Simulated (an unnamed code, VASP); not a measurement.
**Cross-check of LaAg between VASP and the unnamed code**

One calculation is typed for both programs; each brings its own data sets and cutoff. How far apart do they land?

Main program and level: unnamed code; plane waves, with VASP 6.6.1 beside it; relaxation of cell and atoms at PBEsol.

### 1. Set-up

Symmetry: Pm-3m, No. 221, cubic system. The conventional cell has a = 3.760 Å, b = 3.760 Å, c = 3.760 Å, α = 90.00°, β = 90.00°, γ = 90.00°. Nearest to La lie 8 Ag at 3.26 Å. Ag has 8 La at 3.26 Å nearest. Farther neighbours are not listed.

### 2. VASP: relaxation of cell and atoms, PBEsol

The relaxed volume is the usual yardstick between codes: its relative difference is about their pressure difference at one cell divided by the bulk modulus.

Lines of VASP's logs that name or quote its potential files are left out.

Input file INCAR:

```
SYSTEM = LaAg
PREC = Accurate
ENCUT = 520
EDIFF = 1E-06
NELM = 100
ISMEAR = -1
SIGMA = 0.05
LREAL = .FALSE.
ALGO = Normal
GGA = PS
NBANDS = 17
LORBIT = 11
LWAVE = .FALSE.
LCHARG = .FALSE.
KPAR = 2
IBRION = 2
NSW = 60
ISIF = 3
EDIFFG = -0.01
```

Input file POSCAR:

```
LaAg
1.0
    3.7600000000      0.0000000000      0.0000000000
    0.0000000000      3.7600000000      0.0000000000
    0.0000000000      0.0000000000      3.7600000000
La Ag
1 1
Direct
    0.5000000000      0.5000000000      0.5000000000
    0.0000000000      0.0000000000      0.0000000000
```

Input file KPOINTS:

```
Automatic mesh
0
Gamma
7 7 7
0 0 0
```

The projector-augmented-wave data sets are La and Ag (PBE family, release 64).

Command:

```
mpirun -np 2 vasp_std
```

Numbers of over 12 decimals in the logs are rounded to 6 here.

The log of the run:

```text
[banner, memory and clock lines left out]
running    2 mpi-ranks, on    1 nodes
 distrk:  each k-point on    1 cores,    2 groups
 distr:  one band on    1 cores,    1 groups

 POSCAR found type information on POSCAR LaAg
 POSCAR found :  2 types and       2 ions
|                                                                             |
|               ----> ADVICE to this user running VASP <----                  |
|                                                                             |
|     You enforced a specific xc type in the INCAR file but a different       |
|     [... a line on the potential file left out ...]
|     I HOPE YOU KNOW WHAT YOU ARE DOING!                                     |
|                                                                             |

 LDA part: xc-table for (Slater+PW92), standard interpolation
 POSCAR, INCAR and KPOINTS ok, starting setup
 FFT: planning ... GRIDC
 FFT: planning ... GRID_SOFT
 FFT: planning ... GRID
 WAVECAR not read
 entering main loop
       N       E                     dE             d eps       ncg     rms          rms(c)
DAV:   1     0.167872501253E+03    0.16787E+03   -0.90640E+03   720   0.185E+03
DAV:   2     0.152990346163E+02   -0.15257E+03   -0.14596E+03   817   0.260E+02
DAV:   3    -0.857030969816E+01   -0.23869E+02   -0.22766E+02  1072   0.113E+02
DAV:   4    -0.100633176464E+02   -0.14930E+01   -0.14718E+01  1229   0.307E+01
DAV:   5    -0.101209666255E+02   -0.57649E-01   -0.57541E-01   931   0.454E+00    0.706E+00
DAV:   6    -0.928937255210E+01    0.83159E+00   -0.12049E+01  1087   0.278E+01    0.452E+00
DAV:   7    -0.912320571325E+01    0.16617E+00   -0.11351E+00  1038   0.862E+00    0.139E+00
DAV:   8    -0.910461840917E+01    0.18587E-01   -0.17959E-01  1183   0.289E+00    0.553E-01
DAV:   9    -0.909953159887E+01    0.50868E-02   -0.20750E-02  1035   0.120E+00    0.136E-01
DAV:  10    -0.909932070138E+01    0.21090E-03   -0.19620E-03  1240   0.373E-01    0.210E-02
DAV:  11    -0.909933394497E+01   -0.13244E-04   -0.87221E-05  1068   0.592E-02    0.163E-02
DAV:  12    -0.909934480074E+01   -0.10856E-04   -0.58137E-05  1048   0.555E-02    0.106E-02
DAV:  13    -0.909934513942E+01   -0.33868E-06   -0.15969E-05  1167   0.327E-02    0.432E-03
DAV:  14    -0.909934601957E+01   -0.88015E-06   -0.64371E-06   952   0.166E-02
   1 F= -.90993460E+01 E0= -.90888935E+01  d E =-.909935E+01
 curvature:   0.00 expect dE= 0.000E+00 dE for cont linesearch  0.000E+00
 trial: gam= 0.00000 g(F)=  0.000E+00 g(S)=  0.210E-02 ort = 0.000E+00 (trialstep = 0.100E+01)
 search vector abs. value=  0.210E-02
 bond charge predicted
       N       E                     dE             d eps       ncg     rms          rms(c)
DAV:   1    -0.913632102489E+01   -0.36976E-01   -0.75776E-01   960   0.786E+00    0.124E+00
DAV:   2    -0.910291035180E+01    0.33411E-01   -0.16806E-01   977   0.384E+00    0.426E-01
DAV:   3    -0.910022365845E+01    0.26867E-02   -0.11080E-02  1156   0.109E+00    0.186E-01
DAV:   4    -0.909976981892E+01    0.45384E-03   -0.30229E-03  1089   0.407E-01    0.660E-02
DAV:   5    -0.909978826013E+01   -0.18441E-04   -0.37562E-04  1248   0.172E-01    0.491E-02
DAV:   6    -0.909981394099E+01   -0.25681E-04   -0.14455E-04  1144   0.944E-02    0.208E-02
DAV:   7    -0.909981996556E+01   -0.60246E-05   -0.81095E-05  1186   0.712E-02    0.604E-03
DAV:   8    -0.909982171758E+01   -0.17520E-05   -0.81041E-06  1239   0.213E-02    0.227E-03
DAV:   9    -0.909982203509E+01   -0.31751E-06   -0.24170E-06   804   0.989E-03
   2 F= -.90998220E+01 E0= -.90895044E+01  d E =-.476016E-03
 trial-energy change:   -0.000476  1 .order   -0.000564   -0.002098    0.000970
 step:   0.6444(harm=  0.6838)  dis= 0.00000  next Energy=    -9.099998 (dE=-0.652E-03)
 bond charge predicted
       N       E                     dE             d eps       ncg     rms          rms(c)
DAV:   1    -0.910455546352E+01   -0.47337E-02   -0.96094E-02   953   0.280E+00    0.445E-01
DAV:   2    -0.910035865900E+01    0.41968E-02   -0.20026E-02  1002   0.132E+00    0.151E-01
DAV:   3    -0.910003789680E+01    0.32076E-03   -0.12679E-03  1130   0.341E-01    0.701E-02
DAV:   4    -0.909998307518E+01    0.54822E-04   -0.28585E-04  1136   0.124E-01    0.281E-02
DAV:   5    -0.909998286546E+01    0.20972E-06   -0.48285E-05  1206   0.591E-02    0.114E-02
DAV:   6    -0.909998306741E+01   -0.20196E-06   -0.18113E-05  1245   0.361E-02    0.632E-03
DAV:   7    -0.909998261334E+01    0.45407E-06   -0.65164E-06  1042   0.202E-02
   3 F= -.90999826E+01 E0= -.90896205E+01  d E =-.636594E-03
 curvature:  -0.34 expect dE=-0.129E-05 dE for cont linesearch -0.129E-05
 trial: gam=-0.04095 g(F)=  0.214E-66 g(S)=  0.384E-05 ort = 0.898E-04 (trialstep = 0.929E+00)
 search vector abs. value=  0.713E-08
 reached required accuracy - stopping structural energy minimisation
```

Hardware: 2 MPI ranks of Intel Xeon Platinum 8488C (Sapphire Rapids), shared host.

From OUTCAR (step 2):

```text
ion  position               nearest neighbor table
   1  0.500  0.500  0.500-   2 3.26   2 3.26   2 3.26   2 3.26   2 3.26   2 3.26   2 3.26   2 3.26

  LATTYP: Found a simple cubic cell.
 ALAT       =     3.7600000000

 Subroutine GETGRP returns: Found 48 space group operations
 (whereof 48 operations were pure point group operations)

The static configuration has the point symmetry O_h .

 Found     20 irreducible k-points:

   k-points           NKPTS =     20   k-points in BZ     NKDIM =     20   number of bands    NBANDS=     17

   dimension x,y,z NGX =    28 NGY =   28 NGZ =   28
   dimension x,y,z NGXF=    56 NGYF=   56 NGZF=   56

   ENCUT  =  520.0 eV  38.22 Ry    6.18 a.u.   6.99  6.99  6.99*2*pi/ulx,y,z

   NELECT =      22.0000    total number of electrons

 k-points in reciprocal lattice and weights: Automatic mesh
   0.00000000  0.00000000  0.00000000       0.003
   0.14285714  0.00000000  0.00000000       0.017
   0.28571429  0.00000000  0.00000000       0.017
   0.42857143  0.00000000  0.00000000       0.017
   0.14285714  0.14285714  0.00000000       0.035
   0.28571429  0.14285714  0.00000000       0.070
   0.42857143  0.14285714  0.00000000       0.070
   0.28571429  0.28571429  0.00000000       0.035
   0.42857143  0.28571429  0.00000000       0.070
[...]
0.42857143  0.42857143  0.28571429       0.070
   0.42857143  0.42857143  0.42857143       0.023

 average (electrostatic) potential at core
       1 -95.9603       2 -71.1060

 E-fermi :   8.4156

 k-point     1 :       0.0000    0.0000    0.0000
  band No.  band energies     occupation
    ...
      6       2.9802      2.00000
      7       3.0436      2.00000
      8       3.6536      2.00000
      9       3.6536      2.00000
     10       3.6536      2.00000
     11       8.5416      0.14888
     12       8.5416      0.14888
     13      10.0939      0.00000
     14      10.0939      0.00000
     15      10.0940      0.00000
    ...

 k-point     2 :       0.1429    0.0000    0.0000
  band No.  band energies     occupation
    ...
      6       3.1155      2.00000
      7       3.3946      2.00000
      8       3.6494      2.00000
      9       3.6494      2.00000
     10       3.6638      2.00000
     11       8.4842      0.40461
     12       8.6924      0.00785
     13       9.9654      0.00000
     14      10.0790      0.00000
     15      10.0790      0.00000
    ...

 k-point     3 :       0.2857    0.0000    0.0000
  band No.  band energies     occupation
    ...
      8       3.6441      2.00000
      9       3.6869      2.00000
     10       4.3054      2.00000
     11       8.3470      1.59521
     12       8.4636      0.55351
     13       9.8546      0.00000
     14       9.9952      0.00000
     15       9.9952      0.00000
     16      10.0874      0.00000
     17      10.2155      0.00000

  Total       -0.0072842     -0.0072842     -0.0072842      0.0000000      0.0000000      0.0000000
  in kB       -0.2212988     -0.2212988     -0.2212988      0.0000000      0.0000000      0.0000000
  external PRESSURE =      -0.2212988 kB  Pullay stress =       0.0000000 kB

  energy-cutoff  :      520.00
  volume of cell :       52.74
      direct lattice vectors                 reciprocal lattice vectors
     3.750048486  0.000000000 -0.000000000     0.266663219  0.000000000 -0.000000000
     0.000000000  3.750048486  0.000000000    -0.000000000  0.266663219 -0.000000000
     0.000000000  0.000000000  3.750048486     0.000000000 -0.000000000  0.266663219

 POSITION                                       TOTAL-FORCE (eV/Angst)
 -----------------------------------------------------------------------------------
      1.87502      1.87502      1.87502         0.000000      0.000000      0.000000
      0.00000      0.00000      0.00000        -0.000000     -0.000000      0.000000
 -----------------------------------------------------------------------------------
    total drift:                               -0.000000      0.000000      0.000000

  FREE ENERGIE OF THE ION-ELECTRON SYSTEM (eV)
  ---------------------------------------------------
  free  energy   TOTEN  =        -9.0999826133 eV

  energy  without entropy=       -9.0792584650  energy(sigma->0) =       -9.08962054

 reached required accuracy - stopping structural energy minimisation

 total charge
# of ion       s       p       d       f       tot
--------------------------------------------------
    1        2.081   5.587   0.761   0.106   8.534
    2        0.574   0.272   9.059   0.000   9.904
--------------------------------------------------
tot          2.655   5.858   9.819   0.106  18.439

[... 3 further parts left out ...]
```

CONTCAR:

```
LaAg
   1.00000000000000
     3.7500484857360923    0.0000000000000000   -0.0000000000000000
     0.0000000000000000    3.7500484857360923    0.0000000000000000
     0.0000000000000000    0.0000000000000000    3.7500484857360923
  La              Ag
     1     1
Direct
     0.5000000000000000    0.5000000000000000    0.5000000000000000
     0.0000000000000000    0.0000000000000000    0.0000000000000000
```

### 3. The unnamed code: relaxation of cell and atoms, PBEsol

The unnamed code runs on its default PAW (the set named soft_2) files.

The same cell, functional, mesh and smearing now go to the unnamed code, which takes its cutoff from its data sets.

Input file input.yaml:

```yaml
crystal:
  lattice:
    - [3.76, 0.0, 0.0]
    - [0.0, 3.76, 0.0]
    - [0.0, 0.0, 3.76]
  atoms:
    - { symbol: La, position: [0.5, 0.5, 0.5] }
    - { symbol: Ag, position: [0.0, 0.0, 0.0] }
hamiltonian:
  xc: pbesol
  pseudopotentials: { kind: paw }
kpoints:
  mp_grid: { grid: [7, 7, 7] }
scf:
  occupations: { method: fermi_dirac, width: 0.05 }
relax:
  f_tol: 0.01
  max_steps: 60
  cell: { stress_tol: 0.05 }
output:
  forces: true
  stress: true
```

Command:

```
dft run input.yaml --threads 4 --pin off --max-ram 9216MiB --backend cpu --events-out ev --progress --plain --runs-dir out
```

The log of the run:

```text
Engine: dft, aarch64-unknown-linux-gnu
Pseudopotentials: kind: paw
Pseudopotential: La, paw, valence charge 11, recommended cutoff 420 eV (normal), La.paw
Pseudopotential: Ag, paw, valence charge 19, recommended cutoff 420 eV (normal), Ag.paw
Functional definition: PBEsol
  exchange = pbesol_x
  correlation = pbesol_c
Crystal: 2 atoms, lattice volume = 53.157 Å³
Basis set: ecut = 420 eV, 1021 PW (Γ), exchange–correlation on 54×54×54 points (8 copies of the dense FFT grid, shifted against one another)
Bands: 19, of which v1, the nominal top of the filled ones, is band 15 counted from 1 (14 counted from 0)
Symmetry: 48 space group operations
Space group: Pm-3m (ITA 221), of the structure as read, at distance tolerance 3.8e-5 Å
k-points: 20 of 343
Non-local potential: La, projectors of the file, l = 0: 3, l = 1: 2, l = 2: 2, l = 3: 3
Non-local potential: Ag, projectors of the file, l = 0: 3, l = 1: 2, l = 2: 2, l = 3: 1
PAW form: soft (Blöchl's): semilocal exchange-correlation on the pseudo side does not see the compensation charge
PAW frozen core: La, regenerated for the run's functional, and the local potential with it (the file was generated under x = pbe(κ = 0.804, μ = 0.219515), c = pbe(β = 0.066725))
PAW frozen core: Ag, regenerated for the run's functional, and the local potential with it (the file was generated under x = pbe(κ = 0.804, μ = 0.219515), c = pbe(β = 0.066725))
PAW one-centre angular grid: La, 590 points (default); XC on 64 Gauss nodes
PAW one-centre angular grid: Ag, 590 points (default); XC on 64 Gauss nodes
Initial density: superposition of atomic densities (neutral atoms: chi_scale 0, normalization atom), corrected by the library's trained network
Initial wavefunctions: pseudopotential atomic-orbital guess
Functional: x = pbesol(κ = 0.804, μ = 0.123457), c = pbesol(β = 0.046)
SCF iter   1: F=—  HF=-13683.972067 eV  |F-HF|=—  |Δ(HF+E_count)|=         —  Δρ=5.63e-3  dr2=1.60e-2  ethr=1.77e-3  ⟨swp⟩=3.4  Hψ=1442  notcnv=0
preconditioner: auto → Kerker (q_TF=auto, 2.480 Å⁻¹)  [metal: Δε(μ)=0.099 eV  Ē_g=8.863 eV  σ=0.050 eV  W_gap=0.46  n_scr=18 (ndim 8)  ℏωp=22.8 eV  f_vac=0.000  D(μ)=2.39/eV (n_scr^D=18)]
SCF iter   2: F=—  HF=-13683.968409 eV  |F-HF|=—  |Δ(HF+E_count)|=   3.66e-3  Δρ=1.62e-3  dr2=1.20e-3  ethr=5.32e-5  ⟨swp⟩=2.0  Hψ=815  notcnv=0
SCF iter   3: F=—  HF=-13683.968195 eV  |F-HF|=—  |Δ(HF+E_count)|=   2.14e-4  Δρ=9.49e-4  dr2=4.71e-4  ethr=4.00e-6  ⟨swp⟩=1.4  Hψ=403  notcnv=0
SCF iter   4: F=—  HF=-13683.968071 eV  |F-HF|=—  |Δ(HF+E_count)|=   1.25e-4  Δρ=1.37e-4  dr2=9.77e-6  ethr=1.57e-6  ⟨swp⟩=2.3  Hψ=629  notcnv=0
SCF iter   5: F=—  HF=-13683.968069 eV  |F-HF|=—  |Δ(HF+E_count)|=   1.87e-6  Δρ=4.02e-5  dr2=7.40e-7  ethr=3.26e-8  ⟨swp⟩=2.0  Hψ=607  notcnv=0
SCF iter   6: F=-13683.968069 eV  HF=-13683.968069 eV  |F-HF|=5.24e-10  |Δ(HF+E_count)|=   5.43e-8  Δρ=5.39e-6  dr2=1.23e-8  ethr=3.33e-10  ⟨swp⟩=5.8  Hψ=1471  notcnv=0
SCF 1 converged in 6 iterations: F = -13683.968069 eV  dr2 = 1.23e-8
  greatest PAW one-centre occupation: 1.001 electrons in one spin orbital (limit 2), on the Ag atom at site 1 (counted from 0), in its partial waves of l = 0
relax step   1: F+E_penalty+E_count = -13683.96806892 eV  Δ(F+E_penalty+E_count) = +0.000e0 eV  max|allowed force component| = 4.424e-29 eV/Å  Δτ_max = 0.0000 Å  P = -0.388 GPa  Ω = 53.157 Å³  (6 SCF iters, dr2 threshold 1.00e-7 eV, accepted)
[...]
relax step   2: F+E_penalty+E_count = -13683.96850658 eV  Δ(F+E_penalty+E_count) = -4.377e-4 eV  max|allowed force component| = 7.231e-31 eV/Å  Δτ_max = 0.0000 Å  P = +0.131 GPa  Ω = 52.677 Å³  energy of the carried Pulay correction = +4.570e-5 eV  (5 SCF iters, dr2 threshold 2.00e-7 eV, accepted)
[...]
relax step   3: F+E_penalty+E_count = -13683.96854359 eV  Δ(F+E_penalty+E_count) = -3.702e-5 eV  max|allowed force component| = 3.155e-30 eV/Å  Δτ_max = 0.0000 Å  P = -0.001 GPa  Ω = 52.797 Å³  energy of the carried Pulay correction = +3.423e-5 eV  (5 SCF iters, dr2 threshold 4.27e-8 eV, accepted)
[...]
relax step   4: F+E_penalty+E_count = -13683.96850558 eV  Δ(F+E_penalty+E_count) = +3.802e-5 eV  max|allowed force component| = 6.574e-30 eV/Å  Δτ_max = 0.0000 Å  P = -0.001 GPa  Ω = 52.797 Å³  stress off target by 5.74e-4 GPa  SCF on the basis re-selected at this cell (its energy is not comparable with the rows above)  (5 SCF iters)
basis re-selected at this cell: Δ(F+E_penalty+E_count) = +3.802e-5 eV, ΔP = +0.001 GPa vs the last step (what re-selecting the basis moved, of the pressure what is left beyond the Pulay correction that the steps carried, after the strain that the cell walked since its last selection, with what the two solves' SCF thresholds leave and, on support functions, any second-order correction that the steps lacked; it is no m [...]
SCF converged after 5 iterations
Free energy (F): -13683.968506 eV
Harris-Foulkes:  -13683.968506 eV  (|F-HF|=1.82e-12)
Internal energy: -13683.948024 eV  (E = F + TS)
E sigma→0 (E₀):  -13683.958265 eV
Entropy (-TS):   -0.020482 eV (-10.241 meV/atom)
Fermi energy:    13.512379 eV
--- Per-component energies (eV) ---
  E_band       = -336.708108
  E_kinetic    = 719.888444
  E_local      = -3281.762879  (includes V_loc(G=0)·N_el)
  E_nonlocal   = 177.724605
  E_hartree    = 1452.242957
  E_xc         = -322.368175
  E_vxc        = -382.024811  (∫ρ·V_xc dr)
  E_paw        = -9162.192093  (= ΣΔE_a)
  E_vpaw       = -475.019693  (= ΣTr[D̂ρ^β])
  E_aug_tail   = 0.000287  (compensation charges beyond the density's cutoff)
  E_ewald      = -3267.973418
  E_core_change = 0.492249  (= ΣΔE_core)
  E_smearing   = -0.020482  (= −TS)
  E_closure    = 0.000000  (closes the sum)
  Σ components = -13683.968506   (vs F -13683.968506, Δ=0.00e0)
--- Forces (eV/Å), atoms counted from 1 ---
  atom   1  La    -0.00000000     0.00000000     0.00000000
  atom   2  Ag     0.00000000     0.00000000    -0.00000000
  max |Σ_I F_I| component: 9.99e-30 eV/Å
--- Stress (GPa, compression-positive) ---
       -0.000574       0.000000       0.000000
        0.000000      -0.000574      -0.000000
        0.000000       0.000000      -0.000574
  P = ⅓ Tr σ = -0.0006 GPa (-0.006 kbar)
--- Relaxed structure (3 steps of the walk, 3 accepted, 1 SCFs on fresh bases) ---
  F+E_penalty+E_count = -13683.96850558 eV   max|allowed force component| = 6.574e-30 eV/Å   (the final SCF, on the basis selected at the relaxed cell)
  cell:  # Å, volume = 52.7972 Å³
    - [3.751488, 0, 0]
    - [0, 3.751488, 0]
    - [0, 0, 3.751488]
  atoms:
    - { symbol: La, position: [0.500000, 0.500000, 0.500000] }
    - { symbol: Ag, position: [0, 0, 0] }
```

Run time: 1.5 s. Hardware: 4 threads of Arm Neoverse V2, shared host; peak memory 0.35 GiB.

### 4. Side by side

Known differences besides the potentials themselves: both relaxations stop at a tolerance, which leaves soft axes loose, and VASP keeps its plane-wave basis; the data sets hold 30 valence electrons in the unnamed code (default PAW (the set named soft_2) files) and 22 in VASP; the cutoff is 420 eV in the unnamed code and 520 eV in VASP; the unnamed code makes its cores anew for this functional, VASP keeps those of its PBE data sets; VASP leaves aspherical gradient terms in its spheres out (LASPH is not set), the unnamed code keeps them; the unnamed code adds a Pulay correction to the stress that steers its cell, VASP none. Total energies have different zeros and are not compared.

Compared:

```csv
quantity,unnamed code,VASP,difference
volume (Å³),52.80,52.74,+0.12 %
"edge a after relaxation, in the typed setting (Å)",3.752,3.750,+0.04 %
```

The walks stopped with 0.00 GPa left in the unnamed code and -0.02 GPa in VASP; each walk ends within a tolerance, so the volume difference is uncertain by about these residues over the bulk modulus, most in soft cells.

### 5. Results

* difference in volume (relaxation of cell and atoms, PBEsol): 0.12 %

What this shows: The difference in volume is 0.12 % (relaxation of cell and atoms, PBEsol), within the 1.2 % picked in this series as the mark of a large difference, as far as the stopping tolerances let one tell. Such differences can come from data sets, numerical settings and the points named under the comparisons, not from the functional's error against experiment.

[Lines on the potential files, build, host, timing and source positions are cut from VASP's logs without a mark.]

[Logs are printed without paths, hosts, clocks, repeated set-up lines and the standing remarks that a program may print on its own settings, such as how far it seeks lower states.]

[Hosts, paths, dates, database ids (printed as entryN), source tags and the programs' standing remarks are cut or masked in the printed files.]
